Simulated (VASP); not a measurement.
# ZrRh4 (a cell with a defect) in VASP: notebook

One crystal, ZrRh4 (a cell with a defect), is run at these levels: LDA; tasks: single point.

Everything below comes from runs of VASP 6.6.1. Logs are shortened: lines on timing, memory, paths and dates and some standing lists are left out, and cuts for length are marked.

**1. Starting point**

The cell holds a defect, 15 atoms: a = 5.548 Å, b = 7.847 Å, c = 5.548 Å, α = 90.00°, β = 90.00°, γ = 90.00°.

**2. Single point, LDA**

INCAR

```
  PREC = Accurate
  ENCUT = 520
  EDIFF = 1E-7
  ISMEAR = -1
  SIGMA = 0.05
  LREAL = Auto
  LASPH = True
  NELM = 100
  ALGO = Fast
  ISIF = 2
  LWAVE = False
  LCHARG = False
  NBANDS = 121
```

KPOINTS

```
Automatic mesh
0
Gamma
  3 2 3
```

POSCAR

```
ZrRh4
1.0
   -3.9233079100      0.0000000000     -3.9233079100
    0.0000000000     -7.8466158200      0.0000000000
   -3.9233079100      0.0000000000      3.9233079100
Zr Rh
3 12
Direct
    0.1571955157      0.0000137639      0.1574570297
    0.9878407453      0.5000143896      0.9881285127
    0.5148096852      0.5000126054      0.5150954135
    0.7497304513      0.7599200670      0.2501622183
    0.2498817152      0.7599182828      0.7500191108
    0.9473072201      0.0000140188      0.5612368339
    0.5609723887      0.0000145286      0.9475737045
    0.7483290828      0.7461477603      0.7486071645
    0.2566479443      0.7131941908      0.2569433583
    0.7497308336      0.2401073104      0.2501618360
    0.2498820976      0.2401090946      0.7500197480
    0.9930367433      0.5000128603      0.5031090996
    0.5028190382      0.5000118408      0.9933270596
    0.7483320140      0.2538799994      0.7486078017
    0.2566467973      0.2868329318      0.2569434857
```

Potentials or basis: VASP PAW LDA potentials, release 64 (Zr_sv, Rh_pv).

Command:

```console
> cat potpaw_LDA.64/Zr_sv/POTCAR potpaw_LDA.64/Rh_pv/POTCAR > POTCAR
> mpirun -np 1 vasp_std > vasp.out
```

OUTCAR:

```text
PREC = Accurate
   ENCUT = 520
   EDIFF = 1E-7
   ISMEAR = -1
   LREAL = Auto
   LASPH = True
   NELM = 100
   ISIF = 2

 ion  position               nearest neighbor table
   1  0.157  0.000  0.157-  15 2.38   9 2.38   7 2.52   6 2.52  11 2.99   5 2.99  10 2.99   4 2.99
                             6 3.51   7 3.51
   2  0.988  0.500  0.988-  12 2.69  13 2.69   9 2.69  15 2.69  14 2.69   8 2.69   4 2.83  10 2.83
                             5 2.83  11 2.83  13 2.86  12 2.86   3 3.71
   3  0.515  0.500  0.515-  15 2.63   9 2.63  12 2.65  13 2.65  14 2.66   8 2.66  11 2.83   5 2.83
                            10 2.83   4 2.83  13 2.90  12 2.90   2 3.71
   4  0.750  0.760  0.250-   7 2.73   9 2.76   8 2.77   6 2.78   8 2.78  12 2.82   2 2.83   3 2.83
                             9 2.84  13 2.84   1 2.99
   5  0.250  0.760  0.750-   6 2.73   9 2.76   8 2.77   7 2.78   8 2.78  13 2.82   2 2.83   3 2.83
                             9 2.84  12 2.84   1 2.99
   6  0.947  0.000  0.561-  14 2.50   8 2.50   1 2.52  11 2.73   5 2.73  10 2.78   4 2.78   7 3.03
                            15 3.30   9 3.30   1 3.51
   7  0.561  0.000  0.948-  14 2.50   8 2.50   1 2.52  10 2.73   4 2.73  11 2.78   5 2.78   6 3.03
                            15 3.30   9 3.30   1 3.51
   8  0.748  0.746  0.749-   7 2.50   6 2.50   3 2.66   2 2.69  12 2.73  13 2.73   4 2.77   5 2.77
                             5 2.78   4 2.78
   9  0.257  0.713  0.257-   1 2.38  12 2.61  13 2.61   3 2.63   2 2.69   5 2.76   4 2.76   4 2.84
                             5 2.84   6 3.30   7 3.30  15 3.35
  10  0.750  0.240  0.250-   7 2.73  15 2.76  14 2.77   6 2.78  14 2.78  12 2.82   2 2.83   3 2.83
                            15 2.84  13 2.84   1 2.99
  11  0.250  0.240  0.750-   6 2.73  15 2.76  14 2.77   7 2.78  14 2.78  13 2.82   2 2.83   3 2.83
                            15 2.84  12 2.84   1 2.99
  12  0.993  0.500  0.503-  15 2.61   9 2.61   3 2.65   2 2.69  14 2.73   8 2.73  10 2.82   4 2.82
                            11 2.84   5 2.84   2 2.86   3 2.90
  13  0.503  0.500  0.993-  15 2.61   9 2.61   3 2.65   2 2.69  14 2.73   8 2.73  11 2.82   5 2.82
                            10 2.84   4 2.84   2 2.86   3 2.90
  14  0.748  0.254  0.749-   7 2.50   6 2.50   3 2.66   2 2.69  12 2.73  13 2.73  10 2.77  11 2.77
                            11 2.78  10 2.78
  15  0.257  0.287  0.257-   1 2.38  12 2.61  13 2.61   3 2.63   2 2.69  11 2.76  10 2.76  10 2.84
                            11 2.84   6 3.30   7 3.30   9 3.35

  LATTYP: Found a simple tetragonal cell.
 ALAT       =     5.5483952557
 C/A-ratio  =     1.4142135624

  Lattice vectors:

 A1 = (   3.9233079100,   0.0000000000,   3.9233079100)
 A2 = (  -3.9233079100,   0.0000000000,   3.9233079100)
 A3 = (   0.0000000000,  -7.8466158200,   0.0000000000)

Analysis of symmetry for initial positions (statically):
=====================================================================
 Subroutine PRICEL returns:
 Original cell was already a primitive cell.

 Routine SETGRP: Setting up the symmetry group for a
 simple tetragonal supercell.

 Subroutine GETGRP returns: Found  2 space group operations
 (whereof  1 operations were pure point group operations)
 out of a pool of 16 trial point group operations.

The static configuration has the point symmetry C_1 .
 The point group associated with its full space group is C_1h.

Analysis of symmetry for dynamics (positions and initial velocities):
=====================================================================
 Subroutine PRICEL returns:
 Original cell was already a primitive cell.

 Routine SETGRP: Setting up the symmetry group for a
 simple tetragonal supercell.

 Subroutine GETGRP returns: Found  2 space group operations
 (whereof  1 operations were pure point group operations)
 out of a pool of 16 trial point group operations.

The dynamic configuration has the point symmetry C_1 .
 The point group associated with its full space group is C_1h.

 Subroutine INISYM returns: Found  2 space group operations
 (whereof  1 operations are pure point group operations),
 and found     1 'primitive' translations

----------------------------------------------------------------------------------------

                                     Primitive cell

  volume of cell :     241.5556

  direct lattice vectors                    reciprocal lattice vectors
    -3.923307910  0.000000000 -3.923307910    -0.127443477  0.000000000 -0.127443477
     0.000000000 -7.846615820  0.000000000     0.000000000 -0.127443477  0.000000000
[... 64 lines left out ...]
 Found     10 irreducible k-points:

 Following reciprocal coordinates:
            Coordinates               Weight
  0.000000  0.000000  0.000000      1.000000
  0.333333  0.000000  0.000000      2.000000
  0.000000  0.000000 -0.333333      2.000000
  0.000000  0.500000  0.000000      1.000000
  0.333333  0.500000  0.000000      2.000000
  0.000000  0.500000 -0.333333      2.000000
  0.333333  0.000000  0.333333      2.000000
  0.333333  0.000000 -0.333333      2.000000
  0.333333  0.500000  0.333333      2.000000
  0.333333  0.500000 -0.333333      2.000000
   k-points           NKPTS =     10   k-points in BZ     NKDIM =     10   number of bands    NBANDS=    121
   number of dos      NEDOS =    301   number of ions     NIONS =     15
   total plane-waves  NPLWV = 105840
   dimension x,y,z NGX =    42 NGY =   60 NGZ =   42
   dimension x,y,z NGXF=    84 NGYF=  120 NGZF=   84
   ions per type =               3  12
   NGX,Y,Z   is equivalent  to a cutoff of  12.58, 12.71, 12.58 a.u.
   NGXF,Y,Z  is equivalent  to a cutoff of  25.17, 25.42, 25.17 a.u.
 SYSTEM =  unknown system
   PREC   = accura    normal or accurate (medium, high low for compatibility)
   ISTART =      0    job   : 0-new  1-cont  2-samecut
   ICHARG =      2    charge: 1-file 2-atom 10-const
   ISPIN  =      1    spin polarized calculation?
   LNONCOLLINEAR =      F non collinear calculations
   LSORBIT =      F    spin-orbit coupling
   LASPH  =      T    aspherical Exc in radial PAW
   ENCUT  =  520.0 eV  38.22 Ry    6.18 a.u.  10.32 14.59 10.32*2*pi/ulx,y,z
   NELM   =    100;   NELMIN=  2; NELMDL= -5     # of ELM steps
   EDIFF  = 0.1E-06   stopping-criterion for ELM
   LREAL  =      T    real-space projection
   EDIFFG = 0.1E-05   stopping-criterion for IOM
   NSW    =      0    number of steps for IOM
   IBRION =     -1    ionic relax: 0-MD 1-quasi-New 2-CG
   NFREE  =      0    steps in history (QN), initial steepest desc. (CG)
   ISIF   =      2    stress and relaxation
   ISYM   =      2    0-nonsym 1-usesym 2-fastsym
   POTIM  = 0.5000    time-step for ionic-motion
   TEBEG  =    0.0;   TEEND  =   0.0 temperature during run
   PSTRESS=    0.0 pullay stress
   NELECT =     216.0000    total number of electrons
   NUPDOWN=      -1.0000    fix difference up-down
   EMIN   =  10.00;   EMAX   =-10.00  energy-range for DOS
   EFERMI =   0.00;   METHOD = LEGACY
   ISMEAR =    -1;   SIGMA  =   0.05  broadening in eV -4-tet -1-fermi 0-gaus
   EFERMI_NEDOS =   21; number of points for ismear=-14 and -15
   IALGO  =     68    algorithm
   IMIX   =      4    mixing-type and parameters
     AMIX     =   0.40;   BMIX     =  1.00
     AMIX_MAG =   1.60;   BMIX_MAG =  1.00
  volume/ion in A,a.u.               =      16.10       108.67
  Fermi-wavevector in a.u.,A,eV,Ry     =   1.577201  2.980478 33.845346  2.487563
  Thomas-Fermi vector in A             =   2.677919
   LORBIT       =      0    0 simple, 1 ext, 2 COOP (PROOUT), +10 PAW based schemes
   GGA     = CA    functional components
   LHFCALC =     F    Hartree Fock is set to
   AEXX    =    0.0000 exact exchange contribution
   IVDW    =     0    specifies the selected vdW correction
   LEPSILON=     F    determine dielectric tensor
   LRPA    =     F    only Hartree local field effects (RPA)
 non-spin polarized calculation
 RMM-DIIS sequential band-by-band and
  energy-cutoff  :      520.00
  volume of cell :      241.56
 maximum number of plane-waves:      6537
 NGX is ok and might be reduce to    42
   NGX = 21   NGY = 29   NGZ = 21

 number of electron     215.9999976 magnetization

 Free energy of the ion-electron system (eV)
  ---------------------------------------------------
  ext. energy  EPLUGINS =         0.00000000
  ---------------------------------------------------
  free energy    TOTEN  =      -134.68760128 eV

  energy without entropy =     -134.58188546  energy(sigma->0) =     -134.63474337

 E-fermi :   9.8477     XC(G=0): -13.1840

 val. band max:        9.7779519524   @ k =   0.0000   0.5000   0.0000
 cond. band min:       9.8600600157   @ k =   0.0000   0.0000  -0.3333
 fundamental gap:      0.0821080633
 Fermi energy:         9.8477342626

 k-point     1 :       0.0000    0.0000    0.0000
  band No.  band energies     occupation
      1     -38.4787      2.00000
      2     -38.1676      2.00000
      3     -38.1208      2.00000
      4     -36.4178      2.00000
      5     -36.4150      2.00000
      6     -36.3846      2.00000
[... 1219 lines left out ...]
    119      12.3984      0.00000
    120      12.4896      0.00000
 [bands above 120 left out]

------------------------ aborting loop because EDIFF is reached ----------------------------------------

  FORCE on cell =-STRESS in cart. coord.  units (eV):
  Direction    XX          YY          ZZ          XY          YZ          ZX
  --------------------------------------------------------------------------------------
  -------------------------------------------------------------------------------------
  Total      -15.7161799     -6.7603368     -9.6850958      0.0000000      0.0000000      0.0008751
  in kB     -104.2414400    -44.8396012    -64.2387871      0.0000000      0.0000000      0.0058041
  external PRESSURE =     -71.1066094 kB  Pullay stress =       0.0000000 kB

 VOLUME and BASIS-vectors are now :
 -----------------------------------------------------------------------------
  energy-cutoff  :      520.00
  volume of cell :      241.56
      direct lattice vectors                 reciprocal lattice vectors
    -3.923307910  0.000000000 -3.923307910    -0.127443477  0.000000000 -0.127443477
     0.000000000 -7.846615820  0.000000000     0.000000000 -0.127443477  0.000000000
    -3.923307910  0.000000000  3.923307910    -0.127443477  0.000000000  0.127443477

 POSITION                                       TOTAL-FORCE (eV/Angst)
 -----------------------------------------------------------------------------------
     -1.23448     -0.00011      0.00103         2.425301      0.000000      0.000435
     -7.75234     -3.92342      0.00113        -0.266761      0.000000      0.000659
     -4.04063     -3.92341      0.00112        -0.072240      0.000000     -0.000283
     -3.92289     -5.96280     -1.95996        -0.132107      0.029159      0.002439
     -3.92292     -5.96279      1.96219        -0.132139      0.028743     -0.001929
     -5.91848     -0.00011     -1.51467        -0.257977      0.000000     -0.199620
     -5.91849     -0.00011      1.51676        -0.258013      0.000000      0.199346
     -5.87294     -5.85473      0.00109        -0.099848     -0.082027     -0.000084
     -2.01498     -5.59616      0.00116        -0.338481     -0.223803     -0.000565
     -3.92289     -1.88403     -1.95996        -0.132107     -0.029159      0.002439
     -3.92292     -1.88404      1.96219        -0.132139     -0.028743     -0.001929
     -5.86984     -3.92341     -1.92214        -0.082656      0.000000     -0.034757
     -5.86984     -3.92340      1.92441        -0.082505      0.000000      0.034498
     -5.87296     -1.99210      0.00108        -0.099848      0.082027     -0.000084
     -2.01497     -2.25067      0.00116        -0.338481      0.223803     -0.000565
 -----------------------------------------------------------------------------------
    total drift:                                0.005465     -0.028773      0.001147

  FREE ENERGIE OF THE ION-ELECTRON SYSTEM (eV)
  ---------------------------------------------------
  free  energy   TOTEN  =      -134.6876012828 eV

  energy  without entropy=     -134.5818854618  energy(sigma->0) =     -134.63474337
```

It took 8.5 min on 1 thread of Intel Xeon 6975P-C (Granite Rapids), shared host; peak memory 0.35 GiB.

Results:

```
Free energy            : -134.6876 eV
Pressure               : -7.1 GPa
Largest force          : 2.425 eV/Å
Band gap on the k mesh : none (metal or under the smearing width)
```

Forces in eV/Å, atoms in the order of the input:
```
Zr   2.425  0.000  0.000
Zr  -0.267  0.000  0.001
Zr  -0.072  0.000  0.000
Rh  -0.132  0.029  0.002
Rh  -0.132  0.029 -0.002
Rh  -0.258  0.000 -0.200
Rh  -0.258  0.000  0.199
Rh  -0.100 -0.082  0.000
Rh  -0.338 -0.224 -0.001
Rh  -0.132 -0.029  0.002
Rh  -0.132 -0.029 -0.002
Rh  -0.083  0.000 -0.035
Rh  -0.083  0.000  0.034
Rh  -0.100  0.082  0.000
Rh  -0.338  0.224 -0.001
```

Caveat: the k mesh is coarse (spacing up to 0.40 Å⁻¹), so the values aren't converged.

**3. Single point, LDA**

INCAR

```
ALGO = Fast
EDIFF = 1E-6
ENCUT = 520
ISIF = 2
ISMEAR = -1
LASPH = True
LCHARG = False
LREAL = Auto
LWAVE = False
NBANDS = 121
NELM = 100
PREC = Accurate
SIGMA = 0.05
```

KPOINTS

```
k-points
0
Gamma
  3 2 3
```

POSCAR

```
ZrRh4
1.0
   -3.9233079100      0.0000000000     -3.9233079100
    0.0000000000     -7.8466158200      0.0000000000
   -3.9233079100      0.0000000000      3.9233079100
Zr Rh
3 12
Direct
    0.0731479447      0.0000228124      0.0734441233
    0.9943225206      0.5000234381      0.9946322082
    0.5106441951      0.5000220363      0.5109503144
    0.7458331024      0.7569398013      0.2552697706
    0.2549647983      0.7569380171      0.7461413881
    0.9652680842      0.0000229398      0.5383594555
    0.5380623847      0.0000235770      0.9655651549
    0.7471487014      0.7529992490      0.7474517619
    0.2571764524      0.7349317148      0.2574876694
    0.7458334847      0.2431061828      0.2552691333
    0.2549645434      0.2431079670      0.7461418979
    0.9984228870      0.5000225460      0.5008779466
    0.5005686413      0.5000219088      0.9987319374
    0.7471507405      0.2470469900      0.7474520168
    0.2571755603      0.2651143968      0.2574877968
```

Potentials or basis: VASP PAW LDA potentials, release 64 (Zr_sv, Rh_pv).

Command:

```console
> cat potpaw_LDA.64/Zr_sv/POTCAR potpaw_LDA.64/Rh_pv/POTCAR > POTCAR
> mpirun -np 1 vasp_std > vasp.out
```

Wall time 8.4 min (1 thread of Intel Xeon 6975P-C (Granite Rapids), shared host); peak memory 0.34 GiB.

The run converged. Its results:

| Quantity | Value |
| --- | --- |
| Free energy | -136.3414 eV |
| Pressure | -12.0 GPa |
| Largest force | 1.536 eV/Å |
| Band gap on the k mesh | none (metal or under the smearing width) |

Forces in eV/Å, atoms in the order of the input:
```
Zr   1.536  0.000  0.000
Zr  -0.231  0.000  0.000
Zr  -0.011  0.000  0.000
Rh  -0.114  0.045  0.083
Rh  -0.115  0.045 -0.083
Rh  -0.063  0.000 -0.388
Rh  -0.063  0.000  0.389
Rh  -0.091 -0.136  0.000
Rh  -0.128 -0.412  0.000
Rh  -0.114 -0.045  0.083
Rh  -0.115 -0.045 -0.083
Rh  -0.136  0.000 -0.074
Rh  -0.136  0.000  0.074
Rh  -0.091  0.136  0.000
Rh  -0.128  0.412  0.000
```

Stress tensor (GPa, compression positive):
```
-12.03   0.00   0.00
  0.00 -12.53   0.00
  0.00   0.00 -11.40
```

Levels at points of the mesh, in eV from the Fermi level:
| k point | band 104 | band 105 | band 106 | band 107 | band 108 | band 109 | band 110 | band 111 | band 112 | band 113 |
| --- | --- | --- | --- | --- | --- | --- | --- | --- | --- | --- |
| (0.00, 0.00, 0.00) | 0.17 | 0.23 | 0.69 | 0.70 | 0.80 | 0.80 | 0.86 | 1.04 | 1.21 | 1.21 |
| (0.00, 0.50, 0.00) | -0.08 | -0.06 | 0.21 | 0.22 | 0.26 | 0.30 | 0.38 | 0.38 | 0.87 | 1.21 |

Caveat: the k mesh is coarse (spacing up to 0.40 Å⁻¹), so the values aren't converged.
